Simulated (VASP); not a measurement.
# SrVO3: convergence with the plane-wave cutoff and precision settings

A convergence test on SrVO3: the plane-wave cutoff and precision settings. The series runs use LDA. The plane-wave cutoff tried: ENCUT = 240; ENCUT = 300; ENCUT = 360; ENCUT = 400; ENCUT = 460; ENCUT = 520; ENCUT = 640; ENCUT = 800. The precision settings tried: PREC = Low; PREC = Medium; PREC = Normal; PREC = Single; PREC = Accurate; LREAL = Auto; ADDGRID = .TRUE.; LASPH = .FALSE.. The start is a cell from a database of measured crystal structures.

Method: LDA, spin-polarised from a ferromagnetic start (one magnetic atom a cell); plane waves and PAW (Sr_sv, V_sv, O), in VASP 6.6.1.

This is a report of a sequence of runs, with most program output left out.

## 1. Set-up

The structure is cubic, space group Pm-3m (No. 221). Conventional cell: a = 3.841 Å, b = 3.841 Å, c = 3.841 Å, α = 90.00°, β = 90.00°, γ = 90.00°. Nearest to Sr lie 12 O at 2.72 Å. Nearest to V lie 6 O at 1.92 Å. Nearest to O lie 2 V at 1.92 Å and 4 Sr at 2.72 Å. Farther neighbours and most contacts between anions are not listed.

## 2. Plane-wave cutoff: ENCUT = 240

The basis grows with ENCUT, and energy and stress both move with it. LDA, the lowest rung, knows the local density alone.

Contents of INCAR:

```
SYSTEM = SrVO3
PREC = Accurate
ENCUT = 240
EDIFF = 1E-06
NELM = 100
ISMEAR = -1
SIGMA = 0.05
LREAL = .FALSE.
ALGO = Normal
GGA = CA
NBANDS = 31
ISPIN = 2
MAGMOM = 0 2 0 0 0
LASPH = .TRUE.
LMAXMIX = 4
LORBIT = 11
LWAVE = .FALSE.
LCHARG = .FALSE.
KPAR = 4
ISIF = 2
```

Contents of POSCAR:

```
SrVO3
1.0
    3.8409000000      0.0000000000      0.0000000000
    0.0000000000      3.8409000000      0.0000000000
    0.0000000000      0.0000000000      3.8409000000
Sr V O
1 1 3
Direct
    0.5000000000      0.5000000000      0.5000000000
    0.0000000000      0.0000000000      0.0000000000
    0.5000000000      0.0000000000      0.0000000000
    0.0000000000      0.5000000000      0.0000000000
    0.0000000000      0.0000000000      0.5000000000
```

Contents of KPOINTS:

```
Automatic mesh
0
Gamma
7 7 7
0 0 0
```

PAW data sets: Sr_sv, V_sv and O (PBE family, release 64).

Started as:

```
mpirun -np 4 vasp_std
```

Wall time 9.8 s (4 MPI ranks of AMD EPYC 7R43, shared host); peak memory 0.39 GiB.

The moments of the start collapse, so the state is non-magnetic; other starts or orders were not tried. The PAW data sets were made with PBE, though LDA sets exist; this is a small mismatch. Oxides and halides of V are often magnetic insulators, and a metal at this level, without U or exact exchange, may be an artefact.

Numbers from this step:

| Item | Value |
| --- | --- |
| SCF cycles | 16 |
| electrons | 41 |
| bands | 31 |
| irreducible k-points | 20 |
| symmetry operations | 48 |
| free energy (TOTEN) | -44.32 eV |
| energy at zero smearing | -44.32 eV |
| Fermi energy | 5.766 eV |
| pressure | -118.8 GPa |
| metallic | yes |

The spin moment in the PAW sphere vanishes on all atoms.

The series starts at -8.8637 eV an atom and -118.80 GPa, after 16 cycles in 9.8 s.

## 3. Plane-wave cutoff: ENCUT = 300

INCAR: that of step 2 with these lines changed.

```diff
@@ -2,3 +2,3 @@
 PREC = Accurate
-ENCUT = 240
+ENCUT = 300
 EDIFF = 1E-06
```

POSCAR is that of step 2.

KPOINTS is that of step 2.

Started as:

```
mpirun -np 4 vasp_std
```

Run time: 15 s. Hardware: 4 MPI ranks; peak memory 0.46 GiB; 52 s of CPU time.

Against the run before the energy moves by +65.25 meV an atom and the pressure by +67.03 GPa, after 17 cycles in 15 s.

## 4. Plane-wave cutoff: ENCUT = 360

INCAR: that of step 3 with these lines changed.

```diff
@@ -2,3 +2,3 @@
 PREC = Accurate
-ENCUT = 300
+ENCUT = 360
 EDIFF = 1E-06
```

POSCAR is that of step 3.

KPOINTS is that of step 3.

Started as:

```
mpirun -np 4 vasp_std
```

Elapsed: 17 s, on 4 MPI ranks; peak memory 0.46 GiB; 53 s of CPU time.

Against the run before the energy moves by +32.99 meV an atom and the pressure by +28.04 GPa, after 16 cycles in 17 s.

## 5. Plane-wave cutoff: ENCUT = 400

INCAR: that of step 4 with these lines changed.

```diff
@@ -2,3 +2,3 @@
 PREC = Accurate
-ENCUT = 360
+ENCUT = 400
 EDIFF = 1E-06
```

POSCAR is that of step 4.

KPOINTS is that of step 4.

Started as:

```
mpirun -np 4 vasp_std
```

Elapsed: 26 s, on 4 MPI ranks; peak memory 0.55 GiB; 82 s of CPU time.

Against the run before the energy moves by +2.82 meV an atom and the pressure by +8.24 GPa, after 16 cycles in 26 s.

## 6. Plane-wave cutoff: ENCUT = 460

INCAR: that of step 5 with these lines changed.

```diff
@@ -2,3 +2,3 @@
 PREC = Accurate
-ENCUT = 400
+ENCUT = 460
 EDIFF = 1E-06
```

POSCAR is that of step 5.

KPOINTS is that of step 5.

Started as:

```
mpirun -np 4 vasp_std
```

Elapsed: 26 s, on 4 MPI ranks; peak memory 0.58 GiB; 82 s of CPU time.

Against the run before the energy moves by +4.44 meV an atom and the pressure by +5.01 GPa, after 16 cycles in 26 s.

## 7. Plane-wave cutoff: ENCUT = 520

INCAR: that of step 6 with these lines changed.

```diff
@@ -2,3 +2,3 @@
 PREC = Accurate
-ENCUT = 460
+ENCUT = 520
 EDIFF = 1E-06
```

POSCAR is that of step 6.

KPOINTS is that of step 6.

Started as:

```
mpirun -np 4 vasp_std
```

The job ended after 30 s (4 MPI ranks; peak memory 0.65 GiB; 96 s of CPU time).

Against the run before the energy moves by +0.82 meV an atom and the pressure by +1.14 GPa, after 16 cycles in 30 s.

## 8. Plane-wave cutoff: ENCUT = 640

INCAR: that of step 7 with these lines changed.

```diff
@@ -2,3 +2,3 @@
 PREC = Accurate
-ENCUT = 520
+ENCUT = 640
 EDIFF = 1E-06
```

POSCAR is that of step 7.

KPOINTS is that of step 7.

Started as:

```
mpirun -np 4 vasp_std
```

It took 33 s on 4 MPI ranks; peak memory 0.75 GiB; 1.7 min of CPU time.

Against the run before the energy moves by -1.09 meV an atom and the pressure by -0.20 GPa, after 16 cycles in 33 s.

## 9. Plane-wave cutoff: ENCUT = 800

INCAR: that of step 8 with these lines changed.

```diff
@@ -2,3 +2,3 @@
 PREC = Accurate
-ENCUT = 640
+ENCUT = 800
 EDIFF = 1E-06
```

POSCAR is that of step 8.

KPOINTS is that of step 8.

Started as:

```
mpirun -np 4 vasp_std
```

Run time: 52 s. Hardware: 4 MPI ranks; peak memory 0.9 GiB; 2.7 min of CPU time.

Against the run before the energy moves by -0.57 meV an atom and the pressure by +0.23 GPa, after 16 cycles in 52 s.

## 10. The plane-wave cutoff series as a table

This step: convergence of LDA results with the cutoff; plane waves and PAW (VASP 6.6.1).

This step runs nothing: it gathers the runs above.

Differences are taken from the run with ENCUT = 800. Results of the series, by row:

```
    setting     status  energy less the reference (meV/atom)  pressure (GPa)  moment (μB)  SCF cycles  wall time (s)
ENCUT = 240  converged                                -104.7          -118.8            0          16            9.8
ENCUT = 300  converged                                -39.41          -51.77     -1.00e-4          17           15.4
ENCUT = 360  converged                                -6.422          -23.73      1.00e-4          16             17
ENCUT = 400  converged                                  -3.6          -15.49      1.00e-4          16             26
ENCUT = 460  converged                                0.8395          -10.48      1.00e-4          16             26
ENCUT = 520  converged                                 1.655          -9.341      1.00e-4          16             30
ENCUT = 640  converged                                0.5688          -9.543      1.00e-4          16             33
ENCUT = 800  converged                                     0          -9.313      1.00e-4          16             52
```

## 11. Precision settings: PREC = Low

This step: LDA, spin-polarised from a ferromagnetic start (one magnetic atom a cell); plane waves and PAW (Sr_sv, V_sv, O) (VASP 6.6.1).

PREC sets the FFT grids, and LREAL, ADDGRID and LASPH trade speed for accuracy.

INCAR: that of step 9 with these lines changed.

```diff
@@ -1,4 +1,4 @@
 SYSTEM = SrVO3
-PREC = Accurate
-ENCUT = 800
+PREC = Low
+ENCUT = 520
 EDIFF = 1E-06
```

POSCAR is that of step 9.

KPOINTS is that of step 9.

Started as:

```
mpirun -np 4 vasp_std
```

Elapsed: 21 s, on 4 MPI ranks; peak memory 0.44 GiB; 64 s of CPU time.

Numbers from this step:

| Item | Value |
| --- | --- |
| energy at zero smearing | -43.79 eV |
| Fermi energy | 5.789 eV |
| pressure | -9.279 GPa |

The series starts at -8.7588 eV an atom and -9.28 GPa, after 16 cycles in 21 s.

## 12. Precision settings: PREC = Medium

INCAR: that of step 11 with these lines changed.

```diff
@@ -1,3 +1,3 @@
 SYSTEM = SrVO3
-PREC = Low
+PREC = Medium
 ENCUT = 520
```

POSCAR is that of step 11.

KPOINTS is that of step 11.

Started as:

```
mpirun -np 4 vasp_std
```

Run time: 19 s. Hardware: 4 MPI ranks; peak memory 0.52 GiB.

Against the first of the series the energy moves by +1.37 meV an atom and the pressure by -0.06 GPa, after 16 cycles in 19 s.

## 13. Precision settings: PREC = Normal

INCAR: that of step 12 with these lines changed.

```diff
@@ -1,3 +1,3 @@
 SYSTEM = SrVO3
-PREC = Medium
+PREC = Normal
 ENCUT = 520
```

POSCAR is that of step 12.

KPOINTS is that of step 12.

Started as:

```
mpirun -np 4 vasp_std
```

It took 18 s on 4 MPI ranks; peak memory 0.56 GiB.

Against the first of the series the energy moves by +1.37 meV an atom and the pressure by -0.06 GPa, after 16 cycles in 18 s.

## 14. Precision settings: PREC = Single

INCAR: that of step 13 with these lines changed.

```diff
@@ -1,3 +1,3 @@
 SYSTEM = SrVO3
-PREC = Normal
+PREC = Single
 ENCUT = 520
```

POSCAR is that of step 13.

KPOINTS is that of step 13.

Started as:

```
mpirun -np 4 vasp_std
```

The job ended after 25 s (4 MPI ranks; peak memory 0.53 GiB; 76 s of CPU time).

Against the first of the series the energy moves by +1.36 meV an atom and the pressure by -0.06 GPa, after 16 cycles in 25 s.

## 15. Precision settings: PREC = Accurate

INCAR: that of step 14 with these lines changed.

```diff
@@ -1,3 +1,3 @@
 SYSTEM = SrVO3
-PREC = Single
+PREC = Accurate
 ENCUT = 520
```

POSCAR is that of step 14.

KPOINTS is that of step 14.

Started as:

```
mpirun -np 4 vasp_std
```

It took 27 s on 4 MPI ranks; peak memory 0.67 GiB; 82 s of CPU time.

Against the first of the series the energy moves by +1.37 meV an atom and the pressure by -0.06 GPa, after 16 cycles in 27 s.

## 16. Precision settings: LREAL = Auto

INCAR: that of step 15 with these lines changed.

```diff
@@ -7,3 +7,3 @@
 SIGMA = 0.05
-LREAL = .FALSE.
+LREAL = Auto
 ALGO = Normal
```

POSCAR is that of step 15.

KPOINTS is that of step 15.

Started as:

```
mpirun -np 4 vasp_std
```

It took 42 s on 4 MPI ranks; peak memory 0.63 GiB.

Against PREC = Accurate, on which this run builds, the energy moves by -0.72 meV an atom while the pressure stays within 0.01 GPa, after 16 cycles in 42 s.

## 17. Precision settings: ADDGRID on

INCAR: that of step 16 with these lines changed.

```diff
@@ -7,3 +7,3 @@
 SIGMA = 0.05
-LREAL = Auto
+LREAL = .FALSE.
 ALGO = Normal
@@ -20 +20,2 @@
 ISIF = 2
+ADDGRID = .TRUE.
```

POSCAR is that of step 16.

KPOINTS is that of step 16.

Started as:

```
mpirun -np 4 vasp_std
```

Elapsed: 40 s, on 4 MPI ranks; peak memory 0.98 GiB.

Against PREC = Accurate, on which this run builds, the energy stays within 0.01 meV an atom and the pressure within 0.01 GPa, after 16 cycles in 40 s.

## 18. Precision settings: LASPH off

INCAR: that of step 17 with these lines changed.

```diff
@@ -13,3 +13,3 @@
 MAGMOM = 0 2 0 0 0
-LASPH = .TRUE.
+LASPH = .FALSE.
 LMAXMIX = 4
@@ -20,2 +20 @@
 ISIF = 2
-ADDGRID = .TRUE.
```

POSCAR is that of step 17.

KPOINTS is that of step 17.

Started as:

```
mpirun -np 4 vasp_std
```

It took 26 s on 4 MPI ranks; peak memory 0.65 GiB; 79 s of CPU time.

Against PREC = Accurate, on which this run builds, the energy stays within 0.01 meV an atom and the pressure within 0.01 GPa, after 16 cycles in 26 s.

## 19. The precision settings series as a table

This step: convergence of LDA results with the precision; plane waves and PAW (VASP 6.6.1).

No new run; the numbers come from the runs before.

Differences are taken from the run with PREC = Normal. Results of the series, by row:

```
         setting     status  energy less the reference (meV/atom)  pressure (GPa)  moment (μB)  SCF cycles  wall time (s)
      PREC = Low  converged                                -1.369          -9.279      1.00e-4          16             21
   PREC = Medium  converged                              -0.00345          -9.338      1.00e-4          16           18.8
   PREC = Normal  converged                                     0           -9.34      1.00e-4          16           18.2
   PREC = Single  converged                             -0.008294          -9.337      1.00e-4          16             25
 PREC = Accurate  converged                               2.88e-4          -9.341      1.00e-4          16             27
    LREAL = Auto  converged                               -0.7164          -9.337      1.00e-4          16             42
ADDGRID = .TRUE.  converged                               0.00361          -9.341      1.00e-4          16             40
 LASPH = .FALSE.  converged                              0.001368          -9.341      1.00e-4          16             26
```

## 20. Summary of results

```json
{
 "plane-wave cutoff from which the energy stays within 10 meV/atom of the reference": "ENCUT = 360",
 "plane-wave cutoff from which the energy stays within 1 meV/atom of the reference": "ENCUT = 640",
 "plane-wave cutoff from which the pressure stays within 0.2 GPa of the reference": "none before the reference itself",
 "spread of the pressure over the plane-wave cutoff": "109 GPa",
 "spread of the energy over the plane-wave cutoff": "106 meV/atom",
 "spread of the pressure over the precision settings": "0.0623 GPa",
 "spread of the energy over the precision settings": "1.37 meV/atom"
}
```

From ENCUT = 640 on, the energy stays within 1 meV an atom of the reference, at 63 % of its time. The pressure doesn't settle within 0.2 GPa before the reference. These cutoffs are 0.6 to 2 times the default of the data sets, about 400 eV; at the default the run is off by -3.6 meV an atom, -6.18 GPa, and at 1.3 times by +1.7 meV an atom, -0.03 GPa. Energy differences between like cells converge faster than these totals. Among the precision settings, PREC = Low moves the energy most against PREC = Accurate (-1.4 meV an atom), and PREC = Low the pressure (+0.06 GPa). The fastest converged run is PREC = Normal, at 18 s against 27 s; on a shared host such times are rough. LREAL = Auto is slower here: projection in real space pays only in large cells. LASPH acts on gradient terms inside the spheres, which LDA lacks, so this test can't show its weight. Differences are taken from the run with ENCUT = 800, which is itself not the exact limit. Forces vanish by symmetry in this cell, so the series can't test them. The runs at ENCUT = 240; ENCUT = 300; ENCUT = 360; ENCUT = 400 are over 30 meV an atom or 2 GPa off and describe the material poorly.

[Lines on the potential files, build, host, timing and source positions are cut from VASP's logs without a mark.]

[Logs are printed without paths, hosts, clocks, repeated set-up lines and the standing remarks that a program may print on its own settings, such as how far it seeks lower states.]

[Hosts, paths, dates, database ids (printed as entryN), source tags and the programs' standing remarks are cut or masked in the printed files.]

[A measured line is paired with the nearest computed mode of its activity, which favours agreement.]

[In band tables of VASP the shares of atoms and orbitals are scaled to a sum of 1 inside the atoms' spheres.]
